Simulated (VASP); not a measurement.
# NaLiZnS2 (P3m1) in VASP: notebook

NaLiZnS2 is run at these levels: LDA, BLYP+D3(BJ), PBEsol; tasks: single point, relaxation of cell and atoms.

Everything below comes from runs of VASP 6.6.1. Logs are shortened: lines on timing, memory, paths and dates and some standing lists are left out, and cuts for length are marked.

## (1) The cell of the first run

It takes space group P3m1 (No. 156, trigonal). Conventional cell: a = 3.864 Å, b = 3.864 Å, c = 6.605 Å, α = 90.00°, β = 90.00°, γ = 120.00°. Na (site symmetry 3m) has 6 S at 2.75 to 2.93 Å and 3 Li at 3.13 Å and 3 Zn at 3.51 Å within 3.6 Å. Li (site symmetry 3m) has 4 S at 2.31 to 2.51 Å and 3 Zn at 2.80 Å within 3.0 Å. Zn (site symmetry 3m) has 4 S at 2.28 to 2.38 Å and 3 Li at 2.80 Å within 3.0 Å. Within 3.1 Å of S (site symmetry 3m) lie 3 Zn at 2.38 Å and 1 Li at 2.51 Å and 3 Na at 2.93 Å. Within 3.0 Å of S (site symmetry 3m) lie 1 Zn at 2.28 Å and 3 Li at 2.31 Å and 3 Na at 2.75 Å.

## (2) Single point, LDA

Input file INCAR:

```
SYSTEM = NaLiZnS2
  PREC = Accurate
  ENCUT = 520
  EDIFF = 1E-6
  ISMEAR = 0
  SIGMA = 0.01
  LREAL = .False.
  LASPH = .True.
  NELM = 100
  ALGO = Normal
  ISIF = 2
  LWAVE = .False.
  LCHARG = .False.
  NBANDS = 25
```

Input file KPOINTS:

```
Automatic mesh
0
Gamma
  6 6 4
  0 0 0
```

Input file POSCAR:

```
NaLiZnS2
1.0
    3.8641845955      0.0000000000      0.0000000000
   -1.9320922977      3.3464820246      0.0000000000
    0.0000000000      0.0000000000      6.6050085580
Na Li Zn S
1 1 1 2
Direct
    0.0000000000      0.0000000000      0.0240093128
    0.3333333333      0.6666666667      0.3573600983
    0.6666666667      0.3333333333      0.6132117232
    0.3333333333      0.6666666667      0.7366907418
    0.6666666667      0.3333333333      0.2687281239
```

Potentials or basis: VASP PAW LDA potentials, release 64 (Na_pv, Li_sv, Zn, S).

Started as:

```sh
> cat potpaw_LDA.64/Na_pv/POTCAR potpaw_LDA.64/Li_sv/POTCAR potpaw_LDA.64/Zn/POTCAR potpaw_LDA.64/S/POTCAR > POTCAR
> mpirun -np 1 vasp_std > vasp.out
```

OUTCAR:

```text
SYSTEM = NaLiZnS2
   PREC = Accurate
   ENCUT = 520
   EDIFF = 1E-6
   ISMEAR = 0
   LREAL = .False.
   LASPH = .True.
   NELM = 100
   ISIF = 2

 ion  position               nearest neighbor table
   1  0.000  0.000  0.024-   5 2.75   5 2.75   5 2.75
   2  0.333  0.667  0.357-   5 2.31   5 2.31   5 2.31   4 2.51   3 2.80   3 2.80   3 2.80
   3  0.667  0.333  0.613-   5 2.28   4 2.38   4 2.38   4 2.38   2 2.80   2 2.80   2 2.80
   4  0.333  0.667  0.737-   3 2.38   3 2.38   3 2.38   2 2.51
   5  0.667  0.333  0.269-   3 2.28   2 2.31   2 2.31   2 2.31   1 2.75   1 2.75   1 2.75

  LATTYP: Found a hexagonal cell.
 ALAT       =     3.8641845955
 C/A-ratio  =     1.7092890867

  Lattice vectors:

 A1 = (   3.8641845955,   0.0000000000,   0.0000000000)
 A2 = (  -1.9320922977,   3.3464820246,   0.0000000000)
 A3 = (   0.0000000000,   0.0000000000,   6.6050085580)

Analysis of symmetry for initial positions (statically):
=====================================================================
 Subroutine PRICEL returns:
 Original cell was already a primitive cell.

 Routine SETGRP: Setting up the symmetry group for a
 hexagonal supercell.

 Subroutine GETGRP returns: Found  6 space group operations
 (whereof  6 operations were pure point group operations)
 out of a pool of 24 trial point group operations.

The static configuration has the point symmetry C_3v.

Analysis of symmetry for dynamics (positions and initial velocities):
=====================================================================
 Subroutine PRICEL returns:
 Original cell was already a primitive cell.

 Routine SETGRP: Setting up the symmetry group for a
 hexagonal supercell.

 Subroutine GETGRP returns: Found  6 space group operations
 (whereof  6 operations were pure point group operations)
 out of a pool of 24 trial point group operations.

The dynamic configuration has the point symmetry C_3v.

 Subroutine INISYM returns: Found  6 space group operations
 (whereof  6 operations are pure point group operations),
 and found     1 'primitive' translations

----------------------------------------------------------------------------------------

                                     Primitive cell

  volume of cell :      85.4122

  direct lattice vectors                    reciprocal lattice vectors
     3.864184595  0.000000000  0.000000000     0.258786809  0.149410634  0.000000000
    -1.932092298  3.346482025  0.000000000     0.000000000  0.298821267  0.000000000
     0.000000000  0.000000000  6.605008558     0.000000000  0.000000000  0.151400258

  length of vectors
     3.864184595  3.864184595  6.605008558     0.298821267  0.298821267  0.151400258

  position of ions in fractional coordinates (direct lattice)
     0.000000000  0.000000000  0.024009313
     0.333333333  0.666666667  0.357360098
     0.666666667  0.333333333  0.613211723
     0.333333333  0.666666667  0.736690742
     0.666666667  0.333333333  0.268728124

  ion indices of the primitive-cell ions
   primitive index   ion index
                 1           1
                 2           2
                 3           3
                 4           4
                 5           5

----------------------------------------------------------------------------------------

 KPOINTS: Automatic mesh

Automatic generation of k-mesh.
 Grid dimensions read from file:
 generate k-points for:    6    6    4

 Generating k-lattice:

  Cartesian coordinates                     Fractional coordinates (reciprocal lattice)
     0.043131135  0.024901772  0.000000000     0.166666667 -0.000000000  0.000000000
     0.000000000  0.049803545  0.000000000     0.000000000  0.166666667  0.000000000
     0.000000000  0.000000000  0.037850065     0.000000000  0.000000000  0.250000000

  Length of vectors
     0.049803545  0.049803545  0.037850065

  Shift w.r.t. Gamma in fractional coordinates (k-lattice)
     0.000000000  0.000000000  0.000000000

 Subroutine IBZKPT returns following result:
 ===========================================

 Found     24 irreducible k-points:

 Following reciprocal coordinates:
            Coordinates               Weight
  0.000000  0.000000  0.000000      1.000000
  0.166667  0.000000  0.000000      6.000000
  0.333333  0.000000  0.000000      6.000000
  0.500000  0.000000  0.000000      3.000000
  0.166667  0.166667  0.000000      6.000000
  0.333333  0.166667  0.000000     12.000000
[... 16 lines left out ...]
  0.333333  0.166667  0.500000     12.000000
  0.333333  0.333333  0.500000      2.000000
   k-points           NKPTS =     24   k-points in BZ     NKDIM =     24   number of bands    NBANDS=     25
   number of dos      NEDOS =    301   number of ions     NIONS =      5
   total plane-waves  NPLWV =  45000
   dimension x,y,z NGX =    30 NGY =   30 NGZ =   50
   dimension x,y,z NGXF=    60 NGYF=   60 NGZF=  100
   ions per type =               1   1   1   2
   NGX,Y,Z   is equivalent  to a cutoff of  12.91, 12.91, 12.58 a.u.
   NGXF,Y,Z  is equivalent  to a cutoff of  25.81, 25.81, 25.17 a.u.
 SYSTEM =  NaLiZnS2
   PREC   = accura    normal or accurate (medium, high low for compatibility)
   ISTART =      0    job   : 0-new  1-cont  2-samecut
   ICHARG =      2    charge: 1-file 2-atom 10-const
   ISPIN  =      1    spin polarized calculation?
   LNONCOLLINEAR =      F non collinear calculations
   LSORBIT =      F    spin-orbit coupling
   LASPH  =      T    aspherical Exc in radial PAW
   ENCUT  =  520.0 eV  38.22 Ry    6.18 a.u.   7.18  7.18 12.28*2*pi/ulx,y,z
   NELM   =    100;   NELMIN=  2; NELMDL= -5     # of ELM steps
   EDIFF  = 0.1E-05   stopping-criterion for ELM
   LREAL  =      F    real-space projection
   EDIFFG = 0.1E-04   stopping-criterion for IOM
   NSW    =      0    number of steps for IOM
   IBRION =     -1    ionic relax: 0-MD 1-quasi-New 2-CG
   NFREE  =      0    steps in history (QN), initial steepest desc. (CG)
   ISIF   =      2    stress and relaxation
   ISYM   =      2    0-nonsym 1-usesym 2-fastsym
   POTIM  = 0.5000    time-step for ionic-motion
   TEBEG  =    0.0;   TEEND  =   0.0 temperature during run
   PSTRESS=    0.0 pullay stress
   NELECT =      34.0000    total number of electrons
   NUPDOWN=      -1.0000    fix difference up-down
   EMIN   =  10.00;   EMAX   =-10.00  energy-range for DOS
   EFERMI =   0.00;   METHOD = LEGACY
   ISMEAR =     0;   SIGMA  =   0.01  broadening in eV -4-tet -1-fermi 0-gaus
   EFERMI_NEDOS =   21; number of points for ismear=-14 and -15
   IALGO  =     38    algorithm
   IMIX   =      4    mixing-type and parameters
     AMIX     =   0.40;   BMIX     =  1.00
     AMIX_MAG =   1.60;   BMIX_MAG =  1.00
  volume/ion in A,a.u.               =      17.08       115.28
  Fermi-wavevector in a.u.,A,eV,Ry     =   1.204281  2.275761 19.732435  1.450293
  Thomas-Fermi vector in A             =   2.340011
   LORBIT       =      0    0 simple, 1 ext, 2 COOP (PROOUT), +10 PAW based schemes
   GGA     = CA    functional components
   LHFCALC =     F    Hartree Fock is set to
   AEXX    =    0.0000 exact exchange contribution
   IVDW    =     0    specifies the selected vdW correction
   LEPSILON=     F    determine dielectric tensor
   LRPA    =     F    only Hartree local field effects (RPA)
 non-spin polarized calculation
 Gauss-broadening in eV      SIGMA  =   0.01
  energy-cutoff  :      520.00
  volume of cell :       85.41
 maximum number of plane-waves:      2328
 NGX is ok and might be reduce to    30
   NGX = 15   NGY = 15   NGZ = 25

 number of electron      33.9999988 magnetization

 Free energy of the ion-electron system (eV)
  ---------------------------------------------------
  ext. energy  EPLUGINS =         0.00000000
  ---------------------------------------------------
  free energy    TOTEN  =       -20.30726764 eV

  energy without entropy =      -20.30726764  energy(sigma->0) =      -20.30726764

 E-fermi :   2.2969     XC(G=0):  -9.7638

 val. band max:        2.1978986033   @ k =   0.0000   0.0000   0.0000
 cond. band min:       4.1125010949   @ k =   0.0000   0.0000   0.0000
 fundamental gap:      1.9146024915
 Fermi energy:         2.2968883983

 k-point     1 :       0.0000    0.0000    0.0000
  band No.  band energies     occupation
      1     -40.8211      2.00000
      2     -20.2662      2.00000
      3     -20.2497      2.00000
      4     -20.2497      2.00000
      5     -10.5176      2.00000
      6      -9.0201      2.00000
[... 17 lines left out ...]
     24       9.6194      0.00000
     25      10.8787      0.00000

 k-point     2 :       0.1667    0.0000    0.0000
  band No.  band energies     occupation
      1     -40.8207      2.00000
      2     -20.2645      2.00000
      3     -20.2566      2.00000
      4     -20.2512      2.00000
      5     -10.3530      2.00000
      6      -8.9596      2.00000
[... 17 lines left out ...]
     24      10.2322      0.00000
     25      10.2401      0.00000

 k-point     3 :       0.3333    0.0000    0.0000
  band No.  band energies     occupation
      1     -40.8199      2.00000
      2     -20.2706      2.00000
      3     -20.2608      2.00000
      4     -20.2543      2.00000
      5      -9.9770      2.00000
      6      -8.8442      2.00000
[... 17 lines left out ...]
     24      10.2980      0.00000
     25      12.0630      0.00000

 k-point     4 :       0.5000    0.0000    0.0000
  band No.  band energies     occupation
      1     -40.8196      2.00000
      2     -20.2774      2.00000
      3     -20.2591      2.00000
      4     -20.2558      2.00000
      5      -9.7543      2.00000
      6      -8.7957      2.00000
[... 17 lines left out ...]
     24      10.4688      0.00000
     25      12.6684      0.00000
[... 477 lines left out ...]
 k-point    22 :       0.1667    0.1667    0.5000
  band No.  band energies     occupation
      1     -40.8201      2.00000
      2     -20.2658      2.00000
      3     -20.2618      2.00000
      4     -20.2548      2.00000
      5     -10.0456      2.00000
      6      -8.9201      2.00000
[... 17 lines left out ...]
     24      10.6443      0.00000
     25      11.3574      0.00000

 k-point    23 :       0.3333    0.1667    0.5000
  band No.  band energies     occupation
      1     -40.8196      2.00000
      2     -20.2737      2.00000
      3     -20.2597      2.00000
      4     -20.2589      2.00000
      5      -9.7549      2.00000
      6      -8.7916      2.00000
[... 17 lines left out ...]
     24      10.9178      0.00000
     25      12.1282      0.00000

 k-point    24 :       0.3333    0.3333    0.5000
  band No.  band energies     occupation
      1     -40.8194      2.00000
      2     -20.2695      2.00000
      3     -20.2678      2.00000
      4     -20.2583      2.00000
      5      -9.6525      2.00000
      6      -8.7500      2.00000
[... 17 lines left out ...]
     24      11.6763      0.00000
     25      11.7860      0.00000

------------------------ aborting loop because EDIFF is reached ----------------------------------------

  FORCE on cell =-STRESS in cart. coord.  units (eV):
  Direction    XX          YY          ZZ          XY          YZ          ZX
  --------------------------------------------------------------------------------------
  -------------------------------------------------------------------------------------
  Total        0.0388264      0.0388264      0.0452379      0.0000000      0.0000000     -0.0000000
  in kB        0.7283136      0.7283136      0.8485803      0.0000000      0.0000000     -0.0000000
  external PRESSURE =       0.7684025 kB  Pullay stress =       0.0000000 kB

 VOLUME and BASIS-vectors are now :
 -----------------------------------------------------------------------------
  energy-cutoff  :      520.00
  volume of cell :       85.41
      direct lattice vectors                 reciprocal lattice vectors
     3.864184595  0.000000000  0.000000000     0.258786809  0.149410634  0.000000000
    -1.932092298  3.346482025  0.000000000     0.000000000  0.298821267  0.000000000
     0.000000000  0.000000000  6.605008558     0.000000000  0.000000000  0.151400258

 POSITION                                       TOTAL-FORCE (eV/Angst)
 -----------------------------------------------------------------------------------
      0.00000      0.00000      0.15858         0.000000      0.000000     -0.000952
     -0.00000      2.23099      2.36037        -0.000000      0.000000      0.003446
      1.93209      1.11549      4.05027         0.000000     -0.000000      0.000624
     -0.00000      2.23099      4.86585         0.000000      0.000000      0.017590
      1.93209      1.11549      1.77495        -0.000000     -0.000000     -0.020709
 -----------------------------------------------------------------------------------
    total drift:                               -0.000000      0.000001     -0.002287

  FREE ENERGIE OF THE ION-ELECTRON SYSTEM (eV)
  ---------------------------------------------------
  free  energy   TOTEN  =       -20.3072676432 eV

  energy  without entropy=      -20.3072676432  energy(sigma->0) =      -20.30726764
```

Run time: 1.9 min. Hardware: 1 thread of Intel Xeon 8259CL, shared host; peak memory 0.2 GiB.

Results:

* Free energy: -20.3073 eV
* Largest force: 0.021 eV/Å
* Band gap on the k mesh: 1.91 eV

Forces on the atoms (eV/Å):
```
Na   0.000  0.000 -0.001
Li   0.000  0.000  0.003
Zn   0.000  0.000  0.001
S    0.000  0.000  0.018
S    0.000  0.000 -0.021
```

Levels at points of the mesh, in eV from the valence-band top:
| k point | band 14 | band 15 | band 16 | band 17 | band 18 | band 19 | band 20 | band 21 |
| --- | --- | --- | --- | --- | --- | --- | --- | --- |
| (0.00, 0.00, 0.00) | -0.95 | -0.27 | 0.00 | 0.00 | 1.91 | 4.88 | 6.18 | 6.18 |
| (0.50, 0.00, 0.00) | -2.40 | -2.16 | -1.50 | -0.63 | 3.22 | 4.62 | 6.12 | 6.93 |
| (0.00, 0.00, 0.50) | -0.87 | -0.87 | -0.10 | -0.10 | 2.67 | 5.74 | 6.09 | 6.09 |
| (0.50, 0.00, 0.50) | -2.09 | -1.87 | -1.13 | -0.75 | 3.18 | 3.80 | 5.20 | 6.73 |

Caveat: the cutoff is under 1.25 times the usual one of these potentials, so pressure, stress and relaxed cells hold a basis-set (Pulay) error. A k mesh can miss the band edges.

[end of part 1 of 2]
